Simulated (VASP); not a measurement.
# Si (Ia-3) in VASP: single point with PBE

Aim: the single point of Si with PBE.

Program: VASP 6.6.1. These are calculated values, not measurements. Logs are shortened: lines on timing, memory, paths and dates and some standing lists are left out, and cuts for length are marked.

**1. The cell of the first run**

The structure is cubic, space group Ia-3 (No. 206). The conventional cell has a = 6.636 Å, b = 6.636 Å, c = 6.636 Å, α = 90.00°, β = 90.00°, γ = 90.00°. Si (site symmetry 3) has 4 Si at 2.34 to 2.39 Å within 3.1 Å.

**2. Single point, PBE**

Input file INCAR:

```
SYSTEM = Si
ALGO = Normal
EDIFF = 1E-6
ENCUT = 520
GGA = PE
ISIF = 2
ISMEAR = -1
LASPH = .True.
LCHARG = .False.
LREAL = .False.
LWAVE = .False.
NBANDS = 26
NELM = 80
PREC = Accurate
SIGMA = 0.05
```

Input file KPOINTS:

```
k-points
0
Gamma
  10 10 10
  0 0 0
```

Input file POSCAR:

```
Si
1.0
   -3.3180000000      3.3180000000      3.3180000000
    3.3180000000     -3.3180000000      3.3180000000
    3.3180000000      3.3180000000     -3.3180000000
Si
8
Direct
    0.2033210619      0.2033210619      0.2033210619
    0.5000000000      0.0000000000      0.2966789381
    0.2966789381      0.5000000000      0.0000000000
    0.0000000000      0.2966789381      0.5000000000
    0.7966789381      0.7966789381      0.7966789381
    0.5000000000      0.0000000000      0.7033210619
    0.7033210619      0.5000000000      0.0000000000
    0.0000000000      0.7033210619      0.5000000000
```

Potentials or basis: VASP PAW PBE potentials, release 64 (Si).

Launch:

```sh
> cat potpaw_PBE.64/Si/POTCAR > POTCAR
> mpirun -np 1 vasp_std > vasp.out
```

OUTCAR:

```text
SYSTEM = Si
   EDIFF = 1E-6
   ENCUT = 520
   GGA = PE
   ISIF = 2
   ISMEAR = -1
   LASPH = .True.
   LREAL = .False.
   NELM = 80
   PREC = Accurate

 ion  position               nearest neighbor table
   1  0.203  0.203  0.203-   5 2.34   3 2.39   4 2.39   2 2.39
   2  0.500  0.000  0.297-   6 2.34   3 2.39   1 2.39   4 2.39
   3  0.297  0.500  0.000-   7 2.34   2 2.39   1 2.39   4 2.39
   4  0.000  0.297  0.500-   8 2.34   3 2.39   1 2.39   2 2.39
   5  0.797  0.797  0.797-   1 2.34   6 2.39   7 2.39   8 2.39
   6  0.500  0.000  0.703-   2 2.34   7 2.39   5 2.39   8 2.39
   7  0.703  0.500  0.000-   3 2.34   6 2.39   8 2.39   5 2.39
   8  0.000  0.703  0.500-   4 2.34   5 2.39   6 2.39   7 2.39

  LATTYP: Found a body centered cubic cell.
 ALAT       =     6.6360000000

  Lattice vectors:

 A1 = (  -3.3180000000,   3.3180000000,   3.3180000000)
 A2 = (   3.3180000000,  -3.3180000000,   3.3180000000)
 A3 = (   3.3180000000,   3.3180000000,  -3.3180000000)

Analysis of symmetry for initial positions (statically):
=====================================================================
 Subroutine PRICEL returns:
 Original cell was already a primitive cell.

 Routine SETGRP: Setting up the symmetry group for a
 body centered cubic supercell.

 Subroutine GETGRP returns: Found 24 space group operations
 (whereof  6 operations were pure point group operations)
 out of a pool of 48 trial point group operations.

The static configuration has the point symmetry S_6 .
 The point group associated with its full space group is T_h .

Analysis of symmetry for dynamics (positions and initial velocities):
=====================================================================
 Subroutine PRICEL returns:
 Original cell was already a primitive cell.

 Routine SETGRP: Setting up the symmetry group for a
 body centered cubic supercell.

 Subroutine GETGRP returns: Found 24 space group operations
 (whereof  6 operations were pure point group operations)
 out of a pool of 48 trial point group operations.

The dynamic configuration has the point symmetry S_6 .
 The point group associated with its full space group is T_h .

 Subroutine INISYM returns: Found 24 space group operations
 (whereof  6 operations are pure point group operations),
 and found     1 'primitive' translations

----------------------------------------------------------------------------------------

                                     Primitive cell

  volume of cell :     146.1131

  direct lattice vectors                    reciprocal lattice vectors
    -3.318000000  3.318000000  3.318000000     0.000000000  0.150693189  0.150693189
     3.318000000 -3.318000000  3.318000000     0.150693189  0.000000000  0.150693189
     3.318000000  3.318000000 -3.318000000     0.150693189  0.150693189  0.000000000

  length of vectors
     5.746944580  5.746944580  5.746944580     0.213112351  0.213112351  0.213112351

  position of ions in fractional coordinates (direct lattice)
     0.203321062  0.203321062  0.203321062
     0.500000000  0.000000000  0.296678938
     0.296678938  0.500000000  0.000000000
     0.000000000  0.296678938  0.500000000
     0.796678938  0.796678938  0.796678938
     0.500000000  0.000000000  0.703321062
     0.703321062  0.500000000  0.000000000
     0.000000000  0.703321062  0.500000000

  ion indices of the primitive-cell ions
   primitive index   ion index
                 1           1
                 2           2
                 3           3
                 4           4
                 5           5
                 6           6
                 7           7
                 8           8

----------------------------------------------------------------------------------------

 KPOINTS: k-points

Automatic generation of k-mesh.
 Grid dimensions read from file:
 generate k-points for:   10   10   10

 Generating k-lattice:

  Cartesian coordinates                     Fractional coordinates (reciprocal lattice)
     0.000000000  0.015069319  0.015069319     0.100000000  0.000000000  0.000000000
     0.015069319  0.000000000  0.015069319     0.000000000  0.100000000  0.000000000
     0.015069319  0.015069319  0.000000000     0.000000000  0.000000000  0.100000000

  Length of vectors
     0.021311235  0.021311235  0.021311235

  Shift w.r.t. Gamma in fractional coordinates (k-lattice)
     0.000000000  0.000000000  0.000000000

 Subroutine IBZKPT returns following result:
 ===========================================

 Found     61 irreducible k-points:

 Following reciprocal coordinates:
            Coordinates               Weight
  0.000000  0.000000  0.000000      1.000000
  0.100000  0.000000  0.000000     12.000000
  0.200000  0.000000  0.000000     12.000000
  0.300000  0.000000  0.000000     12.000000
  0.400000  0.000000  0.000000     12.000000
  0.500000  0.000000  0.000000      6.000000
[... 16 lines left out ...]
 -0.100000  0.100000  0.100000      6.000000
  0.200000  0.200000  0.100000     24.000000
 [... further k-points ...]
   k-points           NKPTS =     61   k-points in BZ     NKDIM =     61   number of bands    NBANDS=     26
   number of dos      NEDOS =    301   number of ions     NIONS =      8
   total plane-waves  NPLWV = 110592
   dimension x,y,z NGX =    48 NGY =   48 NGZ =   48
   dimension x,y,z NGXF=    96 NGYF=   96 NGZF=   96
   ions per type =               8
   NGX,Y,Z   is equivalent  to a cutoff of  13.89, 13.89, 13.89 a.u.
   NGXF,Y,Z  is equivalent  to a cutoff of  27.77, 27.77, 27.77 a.u.
 SYSTEM =  Si
   PREC   = accura    normal or accurate (medium, high low for compatibility)
   ISTART =      0    job   : 0-new  1-cont  2-samecut
   ICHARG =      2    charge: 1-file 2-atom 10-const
   ISPIN  =      1    spin polarized calculation?
   LNONCOLLINEAR =      F non collinear calculations
   LSORBIT =      F    spin-orbit coupling
   LASPH  =      T    aspherical Exc in radial PAW
   ENCUT  =  520.0 eV  38.22 Ry    6.18 a.u.  10.69 10.69 10.69*2*pi/ulx,y,z
   NELM   =     80;   NELMIN=  2; NELMDL= -5     # of ELM steps
   EDIFF  = 0.1E-05   stopping-criterion for ELM
   LREAL  =      F    real-space projection
   EDIFFG = 0.1E-04   stopping-criterion for IOM
   NSW    =      0    number of steps for IOM
   IBRION =     -1    ionic relax: 0-MD 1-quasi-New 2-CG
   NFREE  =      0    steps in history (QN), initial steepest desc. (CG)
   ISIF   =      2    stress and relaxation
   ISYM   =      2    0-nonsym 1-usesym 2-fastsym
   POTIM  = 0.5000    time-step for ionic-motion
   TEBEG  =    0.0;   TEEND  =   0.0 temperature during run
   PSTRESS=    0.0 pullay stress
   NELECT =      32.0000    total number of electrons
   NUPDOWN=      -1.0000    fix difference up-down
   EMIN   =  10.00;   EMAX   =-10.00  energy-range for DOS
   EFERMI =   0.00;   METHOD = LEGACY
   ISMEAR =    -1;   SIGMA  =   0.05  broadening in eV -4-tet -1-fermi 0-gaus
   EFERMI_NEDOS =   21; number of points for ismear=-14 and -15
   IALGO  =     38    algorithm
   IMIX   =      4    mixing-type and parameters
     AMIX     =   0.40;   BMIX     =  1.00
     AMIX_MAG =   1.60;   BMIX_MAG =  1.00
  volume/ion in A,a.u.               =      18.26       123.25
  Fermi-wavevector in a.u.,A,eV,Ry     =   0.986798  1.864779 13.248960  0.973771
  Thomas-Fermi vector in A             =   2.118206
   LORBIT       =      0    0 simple, 1 ext, 2 COOP (PROOUT), +10 PAW based schemes
   GGA     = PE    functional components
   LHFCALC =     F    Hartree Fock is set to
   AEXX    =    0.0000 exact exchange contribution
   IVDW    =     0    specifies the selected vdW correction
   LEPSILON=     F    determine dielectric tensor
   LRPA    =     F    only Hartree local field effects (RPA)
 non-spin polarized calculation
  energy-cutoff  :      520.00
  volume of cell :      146.11
 maximum number of plane-waves:      3997
 NGX is ok and might be reduce to    48
   NGX = 21   NGY = 21   NGZ = 21

 number of electron      32.0000000 magnetization

 Free energy of the ion-electron system (eV)
  ---------------------------------------------------
  ext. energy  EPLUGINS =         0.00000000
  ---------------------------------------------------
  free energy    TOTEN  =       -42.13312231 eV

  energy without entropy =      -42.12681456  energy(sigma->0) =      -42.12996844

 E-fermi :   7.1231     XC(G=0):  -9.9682

 val. band max:        7.1146572629   @ k =  -0.4000   0.4000   0.4000
 cond. band min:       7.1325375474   @ k =   0.5000   0.5000   0.4000
 fundamental gap:      0.0178802846
 Fermi energy:         7.1230633344

 k-point     1 :       0.0000    0.0000    0.0000
  band No.  band energies     occupation
      1      -5.5785      2.00000
      2      -1.2251      2.00000
      3      -0.8612      2.00000
      4      -0.8612      2.00000
      5      -0.8612      2.00000
      6       0.6689      2.00000
[... 18 lines left out ...]
     25      12.5077      0.00000
     26      12.9602      0.00000

 k-point     2 :       0.1000    0.0000    0.0000
  band No.  band energies     occupation
      1      -5.5172      2.00000
      2      -1.4498      2.00000
      3      -1.1293      2.00000
      4      -1.0200      2.00000
      5      -0.7137      2.00000
      6       0.5695      2.00000
[... 18 lines left out ...]
     25      12.5125      0.00000
     26      12.6677      0.00000

 k-point     3 :       0.2000    0.0000    0.0000
  band No.  band energies     occupation
      1      -5.3337      2.00000
      2      -2.0112      2.00000
      3      -1.4943      2.00000
      4      -1.3170      2.00000
      5      -0.5291      2.00000
      6       0.3484      2.00000
[... 572 lines left out ...]
 k-point    23 :      -0.1000    0.1000    0.1000
  band No.  band energies     occupation
      1      -5.4560      2.00000
      2      -1.6162      2.00000
      3      -1.3768      2.00000
      4      -0.8702      2.00000
      5      -0.8447      2.00000
      6       0.4553      2.00000
[... 18 lines left out ...]
     25      12.4561      0.00000
     26      12.6744      0.00000

 k-point    24 :       0.2000    0.2000    0.1000
  band No.  band energies     occupation
      1      -4.5480      2.00000
      2      -2.8594      2.00000
      3      -2.8149      2.00000
      4      -2.3097      2.00000
      5       0.4405      2.00000
      6       0.8876      2.00000
[... 18 lines left out ...]
     25      11.8447      0.00000
     26      12.1878      0.00000

 [... further k-points ...]
[... 5 lines left out ...]
  --------------------------------------------------------------------------------------
  -------------------------------------------------------------------------------------
  Total        0.7519541      0.7519541      0.7519541     -0.0000000      0.0000000     -0.0000000
  in kB        8.2454197      8.2454197      8.2454197     -0.0000000      0.0000000     -0.0000000
  external PRESSURE =       8.2454197 kB  Pullay stress =       0.0000000 kB

 VOLUME and BASIS-vectors are now :
 -----------------------------------------------------------------------------
  energy-cutoff  :      520.00
  volume of cell :      146.11
      direct lattice vectors                 reciprocal lattice vectors
    -3.318000000  3.318000000  3.318000000     0.000000000  0.150693189  0.150693189
     3.318000000 -3.318000000  3.318000000     0.150693189  0.000000000  0.150693189
     3.318000000  3.318000000 -3.318000000     0.150693189  0.150693189  0.000000000

 POSITION                                       TOTAL-FORCE (eV/Angst)
 -----------------------------------------------------------------------------------
      0.67462      0.67462      0.67462         0.003512      0.003512      0.003512
     -0.67462      2.64338      0.67462        -0.003512     -0.003512      0.003512
      0.67462     -0.67462      2.64338         0.003512     -0.003512     -0.003512
      2.64338      0.67462     -0.67462        -0.003512      0.003512     -0.003512
      2.64338      2.64338      2.64338        -0.003512     -0.003512     -0.003512
      0.67462      3.99262     -0.67462         0.003512      0.003512     -0.003512
     -0.67462      0.67462      3.99262        -0.003512      0.003512      0.003512
      3.99262     -0.67462      0.67462         0.003512     -0.003512      0.003512
 -----------------------------------------------------------------------------------
    total drift:                               -0.000000      0.000000      0.000000

  FREE ENERGIE OF THE ION-ELECTRON SYSTEM (eV)
  ---------------------------------------------------
  free  energy   TOTEN  =       -42.1331223106 eV

  energy  without entropy=      -42.1268145626  energy(sigma->0) =      -42.12996844
```

It used 810 s of CPU time on 1 thread of AMD EPYC 7R13 Processor (Zen 3), with other jobs on the host.

Results:

* Free energy: -42.1331 eV
* Pressure: 0.8 GPa
* Largest force: 0.006 eV/Å
* Band gap on the k mesh: zero (band 16 reaches 7.29 eV, above the bottom of band 17 at 7.15 eV)

Forces in eV/Å, atoms in the order of the input:
```
Si   0.004  0.004  0.004
Si  -0.004 -0.004  0.004
Si   0.004 -0.004 -0.004
Si  -0.004  0.004 -0.004
Si  -0.004 -0.004 -0.004
Si   0.004  0.004 -0.004
Si  -0.004  0.004  0.004
Si   0.004 -0.004  0.004
```

Levels at points of the mesh, in eV from the Fermi level:
| k point | band 12 | band 13 | band 14 | band 15 | band 16 | band 17 | band 18 | band 19 | band 20 | band 21 |
| --- | --- | --- | --- | --- | --- | --- | --- | --- | --- | --- |
| (0.00, 0.00, 0.00) | -4.09 | -4.09 | -1.47 | -1.47 | -0.85 | 1.69 | 1.69 | 1.69 | 3.69 | 3.69 |
| (0.50, 0.00, 0.00) | -2.65 | -2.15 | -2.15 | -1.33 | -1.33 | 0.39 | 0.39 | 2.02 | 2.02 | 2.17 |
| (0.50, 0.50, 0.50) | -2.60 | -2.60 | -0.59 | 0.17 | 0.17 | 0.17 | 2.81 | 2.88 | 2.88 | 2.88 |
